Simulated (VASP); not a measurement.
# TaTi3 (Pm-3m) in VASP: single point with PBEsol

Aim: the single point of TaTi3 with PBEsol.

All numbers are computed with VASP 6.6.1; they aren't measurements. Logs are shortened: lines on timing, memory, paths and dates and some standing lists are left out, and cuts for length are marked.

## Step 1: The cell of the first run

Symmetry: Pm-3m, No. 221, cubic system. Conventional cell: a = 4.080 Å, b = 4.080 Å, c = 4.080 Å, α = 90.00°, β = 90.00°, γ = 90.00°. Ti (site symmetry 4/mmm) has 8 Ti at 2.89 Å and 4 Ta at 2.89 Å within 3.8 Å. Within 3.8 Å of Ta (site symmetry m-3m) lie 12 Ti at 2.89 Å.

## Step 2: Single point, PBEsol

Contents of INCAR:

```
SYSTEM = TaTi3
PREC = Accurate ; ENCUT = 500
EDIFF = 1E-6 ; ISMEAR = -1
SIGMA = 0.1 ; LREAL = .False.
LASPH = .True. ; NELM = 120
ALGO = Normal ; ISIF = 2
LWAVE = .False. ; LCHARG = .True.
GGA = PS ; LELF = .True.
LVHAR = .True. ; NBANDS = 32
GGA_COMPAT = .False.
```

Contents of KPOINTS:

```
regular mesh
0
Gamma
  5 5 5
  0 0 0
```

Contents of POSCAR:

```
TaTi3
1.0
    4.0804409809      0.0000000000      0.0000000000
    0.0000000000      4.0804409809      0.0000000000
    0.0000000000      0.0000000000      4.0804409809
Ti Ta
3 1
Direct
    0.0000000000      0.5000000000      0.5000000000
    0.5000000000      0.0000000000      0.5000000000
    0.5000000000      0.5000000000      0.0000000000
    0.0000000000      0.0000000000      0.0000000000
```

Potentials or basis: VASP PAW PBE potentials, release 64 (Ti_sv, Ta_pv).

Launch:

```sh
$ cat potpaw_PBE.64/Ti_sv/POTCAR potpaw_PBE.64/Ta_pv/POTCAR > POTCAR
$ mpirun -np 1 vasp_std > vasp.out
```

OUTCAR:

```text
SYSTEM = TaTi3
   PREC = Accurate
   ENCUT = 500
   EDIFF = 1E-6
   ISMEAR = -1
   LREAL = .False.
   LASPH = .True.
   NELM = 120
   ISIF = 2
   GGA = PS

 ion  position               nearest neighbor table
   1  0.000  0.500  0.500-   2 2.89   3 2.89   4 2.89   3 2.89   4 2.89   2 2.89   4 2.89   4 2.89
                             2 2.89   3 2.89   3 2.89   2 2.89
   2  0.500  0.000  0.500-   1 2.89   3 2.89   4 2.89   3 2.89   4 2.89   1 2.89   3 2.89   3 2.89
                             1 2.89   4 2.89   4 2.89   1 2.89
   3  0.500  0.500  0.000-   1 2.89   2 2.89   4 2.89   1 2.89   2 2.89   2 2.89   4 2.89   2 2.89
                             1 2.89   4 2.89   1 2.89   4 2.89
   4  0.000  0.000  0.000-   1 2.89   2 2.89   3 2.89   1 2.89   2 2.89   1 2.89   3 2.89   1 2.89
                             2 2.89   3 2.89   2 2.89   3 2.89

  LATTYP: Found a simple cubic cell.
 ALAT       =     4.0804409809

  Lattice vectors:

 A1 = (   4.0804409809,   0.0000000000,   0.0000000000)
 A2 = (   0.0000000000,   4.0804409809,   0.0000000000)
 A3 = (   0.0000000000,   0.0000000000,   4.0804409809)

Analysis of symmetry for initial positions (statically):
=====================================================================
 Subroutine PRICEL returns:
 Original cell was already a primitive cell.

 Routine SETGRP: Setting up the symmetry group for a
 simple cubic supercell.

 Subroutine GETGRP returns: Found 48 space group operations
 (whereof 48 operations were pure point group operations)
 out of a pool of 48 trial point group operations.

The static configuration has the point symmetry O_h .

Analysis of symmetry for dynamics (positions and initial velocities):
=====================================================================
 Subroutine PRICEL returns:
 Original cell was already a primitive cell.

 Routine SETGRP: Setting up the symmetry group for a
 simple cubic supercell.

 Subroutine GETGRP returns: Found 48 space group operations
 (whereof 48 operations were pure point group operations)
 out of a pool of 48 trial point group operations.

The dynamic configuration has the point symmetry O_h .

 Subroutine INISYM returns: Found 48 space group operations
 (whereof 48 operations are pure point group operations),
 and found     1 'primitive' translations

----------------------------------------------------------------------------------------

                                     Primitive cell

  volume of cell :      67.9393

  direct lattice vectors                    reciprocal lattice vectors
     4.080440981  0.000000000  0.000000000     0.245071551  0.000000000  0.000000000
     0.000000000  4.080440981  0.000000000     0.000000000  0.245071551  0.000000000
     0.000000000  0.000000000  4.080440981     0.000000000  0.000000000  0.245071551

  length of vectors
     4.080440981  4.080440981  4.080440981     0.245071551  0.245071551  0.245071551

  position of ions in fractional coordinates (direct lattice)
     0.000000000  0.500000000  0.500000000
     0.500000000  0.000000000  0.500000000
     0.500000000  0.500000000  0.000000000
     0.000000000  0.000000000  0.000000000

  ion indices of the primitive-cell ions
   primitive index   ion index
                 1           1
                 2           2
                 3           3
                 4           4

----------------------------------------------------------------------------------------

 KPOINTS: regular mesh

Automatic generation of k-mesh.
 Grid dimensions read from file:
 generate k-points for:    5    5    5

 Generating k-lattice:

  Cartesian coordinates                     Fractional coordinates (reciprocal lattice)
     0.049014310  0.000000000  0.000000000     0.200000000  0.000000000  0.000000000
     0.000000000  0.049014310  0.000000000     0.000000000  0.200000000  0.000000000
     0.000000000  0.000000000  0.049014310     0.000000000  0.000000000  0.200000000

  Length of vectors
     0.049014310  0.049014310  0.049014310

  Shift w.r.t. Gamma in fractional coordinates (k-lattice)
     0.000000000  0.000000000  0.000000000

 Subroutine IBZKPT returns following result:
 ===========================================

 Found     10 irreducible k-points:

 Following reciprocal coordinates:
            Coordinates               Weight
  0.000000  0.000000  0.000000      1.000000
  0.200000  0.000000  0.000000      6.000000
  0.400000  0.000000  0.000000      6.000000
  0.200000  0.200000  0.000000     12.000000
  0.400000  0.200000  0.000000     24.000000
  0.400000  0.400000  0.000000     12.000000
  0.200000  0.200000  0.200000      8.000000
  0.400000  0.200000  0.200000     24.000000
  0.400000  0.400000  0.200000     24.000000
  0.400000  0.400000  0.400000      8.000000
   k-points           NKPTS =     10   k-points in BZ     NKDIM =     10   number of bands    NBANDS=     32
   number of dos      NEDOS =    301   number of ions     NIONS =      4
   total plane-waves  NPLWV =  27000
   dimension x,y,z NGX =    30 NGY =   30 NGZ =   30
   dimension x,y,z NGXF=    60 NGYF=   60 NGZF=   60
   ions per type =               3   1
   NGX,Y,Z   is equivalent  to a cutoff of  12.22, 12.22, 12.22 a.u.
   NGXF,Y,Z  is equivalent  to a cutoff of  24.45, 24.45, 24.45 a.u.
 SYSTEM =  TaTi3
   PREC   = accura    normal or accurate (medium, high low for compatibility)
   ISTART =      0    job   : 0-new  1-cont  2-samecut
   ICHARG =      2    charge: 1-file 2-atom 10-const
   ISPIN  =      1    spin polarized calculation?
   LNONCOLLINEAR =      F non collinear calculations
   LSORBIT =      F    spin-orbit coupling
   LASPH  =      T    aspherical Exc in radial PAW
   ENCUT  =  500.0 eV  36.75 Ry    6.06 a.u.   7.44  7.44  7.44*2*pi/ulx,y,z
   NELM   =    120;   NELMIN=  2; NELMDL= -5     # of ELM steps
   EDIFF  = 0.1E-05   stopping-criterion for ELM
   LREAL  =      F    real-space projection
[... 7 lines left out ...]
   TEBEG  =    0.0;   TEEND  =   0.0 temperature during run
   PSTRESS=    0.0 pullay stress
   NELECT =      47.0000    total number of electrons
   NUPDOWN=      -1.0000    fix difference up-down
   EMIN   =  10.00;   EMAX   =-10.00  energy-range for DOS
   EFERMI =   0.00;   METHOD = LEGACY
   ISMEAR =    -1;   SIGMA  =   0.10  broadening in eV -4-tet -1-fermi 0-gaus
   EFERMI_NEDOS =   21; number of points for ismear=-14 and -15
   IALGO  =     38    algorithm
   IMIX   =      4    mixing-type and parameters
     AMIX     =   0.40;   BMIX     =  1.00
     AMIX_MAG =   1.60;   BMIX_MAG =  1.00
  volume/ion in A,a.u.               =      16.98       114.62
  Fermi-wavevector in a.u.,A,eV,Ry     =   1.447884  2.736103 28.522808  2.096367
  Thomas-Fermi vector in A             =   2.565788
   LORBIT       =      0    0 simple, 1 ext, 2 COOP (PROOUT), +10 PAW based schemes
   GGA     = PS    functional components
   LHFCALC =     F    Hartree Fock is set to
   AEXX    =    0.0000 exact exchange contribution
   IVDW    =     0    specifies the selected vdW correction
   LEPSILON=     F    determine dielectric tensor
   LRPA    =     F    only Hartree local field effects (RPA)
 non-spin polarized calculation
  energy-cutoff  :      500.00
  volume of cell :       67.94
 maximum number of plane-waves:      1749
 NGX is ok and might be reduce to    30
   NGX = 15   NGY = 15   NGZ = 15

 number of electron      47.0000027 magnetization

 Free energy of the ion-electron system (eV)
  ---------------------------------------------------
  ext. energy  EPLUGINS =         0.00000000
  ---------------------------------------------------
  free energy    TOTEN  =       -37.28715837 eV

  energy without entropy =      -37.07794754  energy(sigma->0) =      -37.18255296

 E-fermi :   7.7970     XC(G=0): -12.0854

 val. band max:        7.7120194453   @ k =   0.4000   0.2000   0.2000
 cond. band min:       7.8154208809   @ k =   0.4000   0.4000   0.4000
 fundamental gap:      0.1034014356
 Fermi energy:         7.7969661281

 k-point     1 :       0.0000    0.0000    0.0000
  band No.  band energies     occupation
      1     -48.6136      2.00000
      2     -48.4774      2.00000
      3     -48.4774      2.00000
      4     -26.1591      2.00000
      5     -26.1591      2.00000
      6     -26.1591      2.00000
[... 24 lines left out ...]
     31      11.4343      0.00000
     32      11.7569      0.00000

 k-point     2 :       0.2000    0.0000    0.0000
  band No.  band energies     occupation
      1     -48.6024      2.00000
      2     -48.4888      2.00000
      3     -48.4772      2.00000
      4     -26.1413      2.00000
      5     -26.1413      2.00000
      6     -26.1339      2.00000
[... 24 lines left out ...]
     31      11.0357      0.00000
     32      11.6740      0.00000

 k-point     3 :       0.4000    0.0000    0.0000
  band No.  band energies     occupation
      1     -48.5761      2.00000
      2     -48.5153      2.00000
      3     -48.4769      2.00000
      4     -26.1111      2.00000
      5     -26.1111      2.00000
      6     -26.0910      2.00000
[... 24 lines left out ...]
     31      10.4586      0.00000
     32      10.5516      0.00000

 k-point     4 :       0.2000    0.2000    0.0000
  band No.  band energies     occupation
      1     -48.5919      2.00000
      2     -48.4930      2.00000
      3     -48.4834      2.00000
      4     -26.1514      2.00000
      5     -26.1245      2.00000
      6     -26.1060      2.00000
[... 24 lines left out ...]
     31      10.7475      0.00000
     32      11.3491      0.00000

 k-point     5 :       0.4000    0.2000    0.0000
  band No.  band energies     occupation
      1     -48.5671      2.00000
      2     -48.5155      2.00000
      3     -48.4854      2.00000
      4     -26.1309      2.00000
      5     -26.0994      2.00000
      6     -26.0962      2.00000
[... 24 lines left out ...]
     31      10.2534      0.00000
     32      10.5446      0.00000

 k-point     6 :       0.4000    0.4000    0.0000
  band No.  band energies     occupation
      1     -48.5448      2.00000
      2     -48.5182      2.00000
      3     -48.5045      2.00000
      4     -26.1461      2.00000
      5     -26.1289      2.00000
      6     -26.0711      2.00000
[... 24 lines left out ...]
     31       9.7855      0.00000
     32      10.2235      0.00000

 k-point     7 :       0.2000    0.2000    0.2000
  band No.  band energies     occupation
      1     -48.5823      2.00000
      2     -48.4928      2.00000
      3     -48.4928      2.00000
      4     -26.1499      2.00000
      5     -26.1499      2.00000
      6     -26.0758      2.00000
[... 24 lines left out ...]
     31      10.2318      0.00000
     32      10.8245      0.00000

 k-point     8 :       0.4000    0.2000    0.2000
  band No.  band energies     occupation
      1     -48.5596      2.00000
      2     -48.5155      2.00000
      3     -48.4925      2.00000
      4     -26.1476      2.00000
      5     -26.1398      2.00000
      6     -26.0841      2.00000
[... 24 lines left out ...]
     31       9.9080      0.00000
     32      10.5765      0.00000

 k-point     9 :       0.4000    0.4000    0.2000
  band No.  band energies     occupation
      1     -48.5408      2.00000
      2     -48.5180      2.00000
      3     -48.5081      2.00000
      4     -26.1702      2.00000
      5     -26.1645      2.00000
      6     -26.1109      2.00000
[... 24 lines left out ...]
     31       9.2739      0.00000
     32      10.7354      0.00000

 k-point    10 :       0.4000    0.4000    0.4000
  band No.  band energies     occupation
      1     -48.5307      2.00000
      2     -48.5176      2.00000
      3     -48.5176      2.00000
      4     -26.2075      2.00000
      5     -26.2075      2.00000
      6     -26.1810      2.00000
[... 24 lines left out ...]
     31       8.7023      0.00023
     32      11.4740      0.00000

------------------------ aborting loop because EDIFF is reached ----------------------------------------

  FORCE on cell =-STRESS in cart. coord.  units (eV):
  Direction    XX          YY          ZZ          XY          YZ          ZX
  --------------------------------------------------------------------------------------
  -------------------------------------------------------------------------------------
  Total       -0.0802309     -0.0802309     -0.0802309      0.0000000     -0.0000000     -0.0000000
  in kB       -1.8920421     -1.8920421     -1.8920421      0.0000000     -0.0000000     -0.0000000
  external PRESSURE =      -1.8920421 kB  Pullay stress =       0.0000000 kB

 VOLUME and BASIS-vectors are now :
 -----------------------------------------------------------------------------
  energy-cutoff  :      500.00
  volume of cell :       67.94
      direct lattice vectors                 reciprocal lattice vectors
     4.080440981  0.000000000  0.000000000     0.245071551  0.000000000  0.000000000
     0.000000000  4.080440981  0.000000000     0.000000000  0.245071551  0.000000000
     0.000000000  0.000000000  4.080440981     0.000000000  0.000000000  0.245071551

 POSITION                                       TOTAL-FORCE (eV/Angst)
 -----------------------------------------------------------------------------------
      0.00000      2.04022      2.04022         0.000000      0.000000      0.000000
      2.04022      0.00000      2.04022         0.000000      0.000000      0.000000
      2.04022      2.04022      0.00000         0.000000      0.000000      0.000000
      0.00000      0.00000      0.00000         0.000000      0.000000      0.000000
 -----------------------------------------------------------------------------------
    total drift:                                0.000000      0.000000     -0.000000

  FREE ENERGIE OF THE ION-ELECTRON SYSTEM (eV)
  ---------------------------------------------------
  free  energy   TOTEN  =       -37.2871583749 eV

  energy  without entropy=      -37.0779475440  energy(sigma->0) =      -37.18255296
```

Run time: 54 s. Hardware: 1 thread of Intel Xeon (Emerald Rapids), shared host; peak memory 0.17 GiB.

What came out:

```
Free energy            : -37.2872 eV
Pressure               : -0.2 GPa
Band gap on the k mesh : zero (an odd number of electrons rules out a gap without spin polarisation)
```

Caveat: the PAW data sets were made with another functional, which shifts forces and pressure a little; spin-orbit coupling is left out, which moves the levels of the heavy elements.

The gap in the log of VASP goes by the Fermi energy; the results here count the filled bands.